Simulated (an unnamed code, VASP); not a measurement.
## Ga2O3 (C2/m) in two plane-wave programs

One calculation is typed for both programs; each brings its own data sets. How far apart do they land? The cell is taken from a series of runs on this material, whose earlier steps may have relaxed, scaled, displaced or heated it; both programs get it as it stands.

Main program and level: unnamed code; plane waves, with VASP 6.6.1 beside it; PBE0 form with 25 % exact exchange.

### Step 1. The starting structure

The cell holds 60 atoms: 24 Ga and 36 O. Cell: a = 12.278 Å, b = 9.142 Å, c = 5.810 Å, α = 90.0°, β = 103.7°, γ = 90.0°.

### Step 2. The unnamed code: single point, PBE0 form with 25 % exact exchange

The unnamed code runs on its PAW soft_1 files.

A single point takes one fixed geometry, so differences don't come from the geometry; what else differs is listed under the comparison.

input.yaml

```yaml
crystal:
  lattice:
    - [12.2779582, 0.0, 0.00786887]
    - [0.0, 9.1418946, 0.0]
    - [-1.38022688, 0.0, 5.64395761]
  atoms:
    - { symbol: Ga, position: [0.341276, 0.0, 0.68544] }
    - { symbol: Ga, position: [0.841276, 0.1666666666667, 0.68544] }
    - { symbol: Ga, position: [0.158724, 0.1666666666667, 0.31456] }
    - { symbol: Ga, position: [0.658724, 0.0, 0.31456] }
    - { symbol: Ga, position: [0.409492, 0.1666666666667, 0.204603] }
    - { symbol: Ga, position: [0.909492, 0.0, 0.204603] }
    - { symbol: Ga, position: [0.090508, 0.0, 0.795397] }
    - { symbol: Ga, position: [0.590508, 0.1666666666667, 0.795397] }
    - { symbol: O, position: [0.003788, 0.1666666666667, 0.744085] }
    - { symbol: O, position: [0.503788, 0.0, 0.744085] }
    - { symbol: O, position: [0.496212, 0.0, 0.255915] }
    - { symbol: O, position: [0.996212, 0.1666666666667, 0.255915] }
    - { symbol: O, position: [0.326787, 0.1666666666667, 0.437239] }
    - { symbol: O, position: [0.826787, 0.0, 0.437239] }
    - { symbol: O, position: [0.173213, 0.0, 0.562761] }
    - { symbol: O, position: [0.673213, 0.1666666666667, 0.562761] }
    - { symbol: O, position: [0.165274, 0.0, 0.109527] }
    - { symbol: O, position: [0.665274, 0.1666666666667, 0.109527] }
    - { symbol: O, position: [0.334726, 0.1666666666667, 0.890473] }
    - { symbol: O, position: [0.834726, 0.0, 0.890473] }
    - { symbol: Ga, position: [0.341276, 0.3333333333333, 0.68544] }
    - { symbol: Ga, position: [0.841276, 0.5, 0.68544] }
    - { symbol: Ga, position: [0.158724, 0.5, 0.31456] }
    - { symbol: Ga, position: [0.658724, 0.3333333333333, 0.31456] }
    - { symbol: Ga, position: [0.409492, 0.5, 0.204603] }
    - { symbol: Ga, position: [0.909492, 0.3333333333333, 0.204603] }
    - { symbol: Ga, position: [0.090508, 0.3333333333333, 0.795397] }
    - { symbol: Ga, position: [0.590508, 0.5, 0.795397] }
    - { symbol: O, position: [0.003788, 0.5, 0.744085] }
    - { symbol: O, position: [0.503788, 0.3333333333333, 0.744085] }
    - { symbol: O, position: [0.496212, 0.3333333333333, 0.255915] }
    - { symbol: O, position: [0.996212, 0.5, 0.255915] }
    - { symbol: O, position: [0.326787, 0.5, 0.437239] }
    - { symbol: O, position: [0.826787, 0.3333333333333, 0.437239] }
    - { symbol: O, position: [0.173213, 0.3333333333333, 0.562761] }
    - { symbol: O, position: [0.673213, 0.5, 0.562761] }
    - { symbol: O, position: [0.165274, 0.3333333333333, 0.109527] }
    - { symbol: O, position: [0.665274, 0.5, 0.109527] }
    - { symbol: O, position: [0.334726, 0.5, 0.890473] }
    - { symbol: O, position: [0.834726, 0.3333333333333, 0.890473] }
    - { symbol: Ga, position: [0.341276, 0.6666666666667, 0.68544] }
    - { symbol: Ga, position: [0.841276, 0.8333333333333, 0.68544] }
    - { symbol: Ga, position: [0.158724, 0.8333333333333, 0.31456] }
    - { symbol: Ga, position: [0.658724, 0.6666666666667, 0.31456] }
    - { symbol: Ga, position: [0.409492, 0.8333333333333, 0.204603] }
    - { symbol: Ga, position: [0.909492, 0.6666666666667, 0.204603] }
    - { symbol: Ga, position: [0.090508, 0.6666666666667, 0.795397] }
    - { symbol: Ga, position: [0.590508, 0.8333333333333, 0.795397] }
    - { symbol: O, position: [0.003788, 0.8333333333333, 0.744085] }
    - { symbol: O, position: [0.503788, 0.6666666666667, 0.744085] }
    - { symbol: O, position: [0.496212, 0.6666666666667, 0.255915] }
    - { symbol: O, position: [0.996212, 0.8333333333333, 0.255915] }
    - { symbol: O, position: [0.326787, 0.8333333333333, 0.437239] }
    - { symbol: O, position: [0.826787, 0.6666666666667, 0.437239] }
    - { symbol: O, position: [0.173213, 0.6666666666667, 0.562761] }
    - { symbol: O, position: [0.673213, 0.8333333333333, 0.562761] }
    - { symbol: O, position: [0.165274, 0.6666666666667, 0.109527] }
    - { symbol: O, position: [0.665274, 0.8333333333333, 0.109527] }
    - { symbol: O, position: [0.334726, 0.8333333333333, 0.890473] }
    - { symbol: O, position: [0.834726, 0.6666666666667, 0.890473] }
basis:
  ecutwfc: 420.0
  ecutrho_ratio: 4
  xc_grid: 2
  fft_grid_basis: typed
  precision: f64
kpoints:
  mp_grid: { grid: [1, 1, 2] }
hamiltonian:
  xc: { preset: pbe0, exx: 0.25 }
  pseudopotentials:
    kind: paw
    paw: { folder: soft_1, O: "soft_1/O.paw", Ga: "soft_1/Ga.paw" }
scf:
  max_iter: 60
  occupations: { method: fixed }
output:
  forces: true
checkpoint:
  write: "../host.a25.run"
  compress: false
  write_wavefunctions: true
  write_every: 100000
```

Launch:

```
$ dft run input.yaml --threads 32 --pin off --max-ram 84787MiB --backend cuda --events-out ev --progress --plain --runs-dir out --max-vram 78GiB
```

Numbers of over 12 decimals in the logs are rounded to 6 here.

What it wrote:

```text
Engine: dft, aarch64-unknown-linux-gnu
Pseudopotentials: kind: paw
Pseudopotential: Ga, paw, valence charge 13, recommended cutoff 420 eV (normal), soft_1/Ga.paw
Pseudopotential: O, paw, valence charge 6, recommended cutoff 420 eV (normal), soft_1/O.paw
Functional definition: unnamed
  parameter a_1 = 0.25
  exchange = (1 - a_1)*pbe_x + a_1*exact_x
  correlation = pbe_c
davidson cushion auto → on  (no smearing: the cushion is to keep the highest requested band from converging to the state above it; pin scf.eigensolver.cushion to override)
device memory: the entry about to start is reckoned to put 5.4 GiB on a device that reports 183.5 GiB free (of which the cap on the GPU budget leaves the run 78.0 GiB)
GPU FFT provider: cuFFT
GPU libraries: cuBLAS 13.8.1, cuFFT 12.4.0, cuSOLVER 12.3.2
Crystal: 60 atoms, lattice volume = 633.599 Å³
Basis set: ecut = 420 eV, 12373 PW (Γ), exchange–correlation on 180×128×80 points (8 copies of the dense FFT grid, shifted against one another)
Bands: 324, of which v1, the nominal top of the filled ones, is band 264 counted from 1 (263 counted from 0)
Symmetry: 24 space group operations
Space group: C2/m (ITA 12), of the structure as read, at distance tolerance 8.6e-5 Å
k-points: 2
Non-local potential: Ga, projectors of the file, l = 0: 2, l = 1: 2, l = 2: 3, l = 3: 1
Non-local potential: O, projectors of the file, l = 0: 2, l = 1: 2, l = 2: 1
PAW form: soft (Blöchl's): semilocal exchange-correlation on the pseudo side does not see the compensation charge
PAW frozen core: Ga, regenerated for the run's functional, and the local potential with it (the file was generated under x = pbe(κ = 0.804, μ = 0.219515), c = pbe(β = 0.066725))
PAW frozen core: O, regenerated for the run's functional, and the local potential with it (the file was generated under x = pbe(κ = 0.804, μ = 0.219515), c = pbe(β = 0.066725))
PAW one-centre angular grid: Ga, 590 points (default); XC on 64 Gauss nodes
PAW one-centre angular grid: O, 110 points (default); XC on 64 Gauss nodes
Initial density: superposition of atomic densities (chi_scale 0.1, normalization cell, long waves kept (reshape's long-wave potential 0.04 eV rms))
Initial wavefunctions: pseudopotential atomic-orbital guess
GPU buffer pool allocated for 230400 grid points (all kernels)
GPU transforms: local potential and band sums: pruned to the plane-wave sphere, on 81×64×40
Functional: x = pbe(κ = 0.804, μ = 0.219515), c = pbe(β = 0.066725), warm-up for x = 0.75 pbe(κ = 0.804, μ = 0.219515) + 0.25 exact, c = pbe(β = 0.066725)
SCF iter   1: F=—  HF=-111253.906152 eV  |Δ(HF+E_count)|=         —  Δρ=1.24e-1  dr2=4.73e1  Hψ=1937
preconditioner: auto → none  [insulator: Δε(μ)=2.830 eV  Ē_g=18.818 eV  n_scr=202 (ndim 8)  ℏωp=33.9 eV  f_vac=0.000]
SCF iter   2: F=—  HF=-111241.280475 eV  |Δ(HF+E_count)|=    1.26e1  Δρ=4.56e-2  dr2=5.00e0  Hψ=1795
SCF iter   3: F=—  HF=-111240.065394 eV  |Δ(HF+E_count)|=    1.22e0  Δρ=1.90e-2  dr2=1.53e0  Hψ=1841
SCF iter   4: F=—  HF=-111239.863547 eV  |Δ(HF+E_count)|=   2.02e-1  Δρ=9.04e-3  dr2=4.21e-1  Hψ=1706
iter 5 solved again at ethr=2.24e-6 eV; its pass at ethr=7.97e-5 eV (dr2=1.18e-2 eV) is discarded
SCF iter   5: F=—  HF=-111239.760745 eV  |Δ(HF+E_count)|=   1.03e-1  Δρ=2.04e-3  dr2=1.27e-2  Hψ=3638
SCF iter   6: F=—  HF=-111239.767055 eV  |Δ(HF+E_count)|=   6.31e-3  Δρ=9.24e-4  dr2=3.78e-3  Hψ=1650
SCF iter   7: F=-111239.768995 eV  HF=-111239.769013 eV  |Δ(HF+E_count)|=   1.96e-3  Δρ=1.15e-4  dr2=5.36e-5  Hψ=1760
SCF 1 stopped early in 7 iterations: F = -111239.768995 eV  dr2 = 5.36e-5
  greatest PAW one-centre occupation: 0.998 electrons in one spin orbital (limit 2), on the Ga atom at site 43 (counted from 0), in its partial waves of l = 2
device memory: the entry about to start is reckoned to put 7.2 GiB (of the 7.8 GiB reckoned in all, the device holds 0.6 GiB already) on a device that reports 182.9 GiB free (of which the cap on the GPU budget leaves the run 77.4 GiB)
GPU FFT provider: cuFFT
GPU libraries: cuBLAS 13.8.1, cuFFT 12.4.0, cuSOLVER 12.3.2
Initial density: handed on by an earlier stage of this run
Initial wavefunctions: those handed on with the density
GPU buffer pool allocated for 230400 grid points (all kernels)
GPU transforms: local potential and band sums: pruned to the plane-wave sphere, on 81×64×40
Functional: x = 0.75 pbe(κ = 0.804, μ = 0.219515) + 0.25 exact, c = pbe(β = 0.066725)
Exchange kernel: α = 0.2500, full range, Wigner–Seitz truncation, v(0) = 3993.8432 eV·Å³, q-mesh 1×1×2, nearest image of the exchange supercell L = 9.14 Å, pair-density grid 64×48×32, without the augmentation charges, whose exchange is taken in its separable form by FFT convolution over the k-point mesh (sized by the pseudopotential files, 80×64×40 at the most), smooth part of the exact exchange by density-matrix con
Frozen-core exchange: fock
SCF iter   1: F=—  HF=-111252.105590 eV  |Δ(HF+E_count)|=         —  Δρ=1.70e-2  dr2=7.71e-1  Hψ=4330
preconditioner: auto → none  [insulator: Δε(μ)=4.841 eV  Ē_g=21.702 eV  n_scr=202 (ndim 8)  ℏωp=33.9 eV  f_vac=0.015]
SCF iter   2: F=—  HF=-111251.806684 eV  |Δ(HF+E_count)|=   2.99e-1  Δρ=3.21e-3  dr2=8.99e-2  Hψ=3067
SCF iter   3: F=—  HF=-111252.119500 eV  |Δ(HF+E_count)|=   3.13e-1  Δρ=2.96e-3  dr2=2.88e-2  Hψ=3298
SCF iter   4: F=—  HF=-111252.110729 eV  |Δ(HF+E_count)|=   8.77e-3  Δρ=3.99e-4  dr2=1.51e-3  Hψ=2636
SCF iter   5: F=—  HF=-111252.115973 eV  |Δ(HF+E_count)|=   5.24e-3  Δρ=3.58e-4  dr2=5.51e-4  Hψ=2210
SCF iter   6: F=-111252.115923 eV  HF=-111252.115953 eV  |Δ(HF+E_count)|=   1.99e-5  Δρ=1.15e-4  dr2=8.84e-5  Hψ=1665
SCF 2 stopped early in 6 iterations: F = -111252.115923 eV  dr2 = 8.84e-5
  Residual-converged pass: ⟨swp⟩=4.0  Hψ=2097  notcnv=0  max |occ|·‖R‖ = 6.6e-6 eV (tolerance 6.7e-6 eV)  dr2=8.95e-5  dr2_onsite=1.77e-5  max |Δocc| = 0.0e0
  greatest PAW one-centre occupation: 0.997 electrons in one spin orbital (limit 2), on the Ga atom at site 43 (counted from 0), in its partial waves of l = 2
hybrid outer 1: dexx = +3.589e-1 eV, tail = 1.67e-3 eV
GPU FFT provider: cuFFT
GPU libraries: cuBLAS 13.8.1, cuFFT 12.4.0, cuSOLVER 12.3.2
GPU buffer pool allocated for 230400 grid points (all kernels)
GPU transforms: local potential and band sums: pruned to the plane-wave sphere, on 81×64×40
Exchange kernel: α = 0.2500, full range, Wigner–Seitz truncation, v(0) = 3993.8432 eV·Å³, q-mesh 1×1×2, nearest image of the exchange supercell L = 9.14 Å, pair-density grid 64×48×32, without the augmentation charges, whose exchange is taken in its separable form by FFT convolution over the k-point mesh (sized by the pseudopotential files, 80×64×40 at the most), smooth part of the exact exchange by density-matrix con
Frozen-core exchange: fock
SCF iter   1: F=—  HF=-111252.107219 eV  |Δ(HF+E_count)|=         —  Δρ=8.96e-5  dr2=4.78e-5  Hψ=1546
preconditioner: auto → none  [insulator: Δε(μ)=4.885 eV  Ē_g=21.608 eV  n_scr=202 (ndim 8)  ℏωp=33.9 eV  f_vac=0.020]
SCF iter   2: F=—  HF=-111252.107283 eV  |Δ(HF+E_count)|=   6.38e-5  Δρ=2.54e-5  dr2=2.26e-6  Hψ=2658
SCF iter   3: F=—  HF=-111252.107287 eV  |Δ(HF+E_count)|=   3.72e-6  Δρ=1.79e-5  dr2=1.38e-6  Hψ=2067
SCF iter   4: F=—  HF=-111252.107287 eV  |Δ(HF+E_count)|=   1.56e-7  Δρ=6.06e-6  dr2=1.17e-7  Hψ=1618
SCF iter   5: F=—  HF=-111252.107287 eV  |Δ(HF+E_count)|=   2.70e-7  Δρ=4.46e-6  dr2=9.53e-8  Hψ=2111
SCF iter   6: F=-111252.107287 eV  HF=-111252.107287 eV  |Δ(HF+E_count)|=   9.85e-9  Δρ=6.08e-7  dr2=2.31e-9  Hψ=1620
SCF 3 converged in 6 iterations: F = -111252.107287 eV  dr2 = 2.31e-9
  Residual-converged pass: ⟨swp⟩=3.0  Hψ=1465  notcnv=0  max |occ|·‖R‖ = 2.4e-6 eV (tolerance 2.4e-6 eV)  dr2=2.34e-9  dr2_onsite=6.62e-10  max |Δocc| = 0.0e0
  greatest PAW one-centre occupation: 0.997 electrons in one spin orbital (limit 2), on the Ga atom at site 41 (counted from 0), in its partial waves of l = 2
hybrid outer 2: dexx = +2.915e-5 eV, tail = 8.29e-7 eV, Δε = 4.20e-3 eV (about 1.20e-4 eV left of the loop's levels), ΔF = 5.22e-3 eV/Å (tail 9.62e-4)
hybrid SCF converged: 2 outer / 12 inner (+7 warm-up), last move |dexx| = 2.92e-5 eV, tail = 8.29e-7 eV
Stability not checked: this state was not tested for a lower state beside it, because the functional holds exact exchange (a hybrid, or Hartree-Fock), whose exchange loop this test does not read (fock_operator; see scf.lower_state_search)
Free energy (F): -111252.107281 eV
Frozen-core exchange: fock
Harris-Foulkes:  -111252.107281 eV  (|F-HF|=6.11e-10)
Internal energy: -111252.107281 eV  (E = F + TS)
E sigma→0 (E₀):  -111252.107281 eV
Fermi energy:    6.337931 eV
--- Per-component energies (eV) ---
  E_band       = -2086.339981
  E_kinetic    = 8799.166811
  E_local      = -42149.490674  (includes V_loc(G=0)·N_el)
  E_nonlocal   = -200.841253
  E_hartree    = 24735.216379
  E_xc         = -3128.840487
  E_vxc        = -3542.836089  (∫ρ·V_xc dr)
  E_exx        = -2089.416113  (= α·E_x^exact, valence–valence)
  E_paw        = -52820.361686  (= ΣΔE_a)
  E_vpaw       = -10283.949296  (= ΣTr[D̂ρ^β])
  E_aug_tail   = 0.021930  (compensation charges beyond the density's cutoff)
  E_ewald      = -44398.123492
  E_core_change = 0.561313  (= ΣΔE_core)
  E_smearing   = -0.000000  (= −TS)
  E_closure    = -0.000009  (closes the sum)
  Σ components = -111252.107281   (vs F -111252.107281, Δ=1.46e-11)
--- Forces (eV/Å), atoms counted from 1 ---
  atom   1  Ga    -0.05131111    -0.00000000     0.00791091
  atom   2  Ga    -0.05131111    -0.00000000     0.00791091
  atom   3  Ga     0.05131111     0.00000000    -0.00791091
  atom   4  Ga     0.05131111     0.00000000    -0.00791091
  atom   5  Ga    -0.02805505    -0.00000000     0.01093324
  atom   6  Ga    -0.02805505    -0.00000000     0.01093324
  [... 54 more lines of this table ...]
  max |Σ_I F_I| component: 1.94e-16 eV/Å
--- Band table (eV) ---
  k-point 0: bands = ["-14.0265", "-13.6747", "-13.5033", "-13.3351", "-13.3351", "-13.0656", "-13.0656", "-13.0526", "-13.0526", "-12.8814", "-12.8671", "-12.8550", "-12.7401", "-12.7035", "-12.7035"
  k-point 1: bands = ["-13.7486", "-13.6191", "-13.2780", "-13.1998", "-13.1578", "-13.1578", "-13.0431", "-13.0431", "-13.0162", "-12.8891", "-12.8891", "-12.8738", "-12.8692", "-12.8692", "-12.7338"
  guard bands above this table: 30 of the run's 324 bands. The solve was not asked for them (output.publish_guard_bands: true or output.eigenvalues: true publishes all)
```

It took 6 s on 1 × NVIDIA GB200 (shared by up to 2 runs) with 32 threads of Arm Neoverse V2, shared host; peak memory 2 GiB.

The column dr2 measures how far the density is from self-consistency, as an energy; F and HF (Harris–Foulkes) agree once it is small.

(Part 1 of 2 ends here.)

[Lines on the potential files, build, host, timing and source positions are cut from VASP's logs without a mark.]

[Logs are printed without paths, hosts, clocks, repeated set-up lines and the standing remarks that a program may print on its own settings, such as how far it seeks lower states.]

[Hosts, paths, dates, database ids (printed as entryN), source tags and the programs' standing remarks are cut or masked in the printed files.]

[VASP runs that did not converge can be left out without a line of their own.]
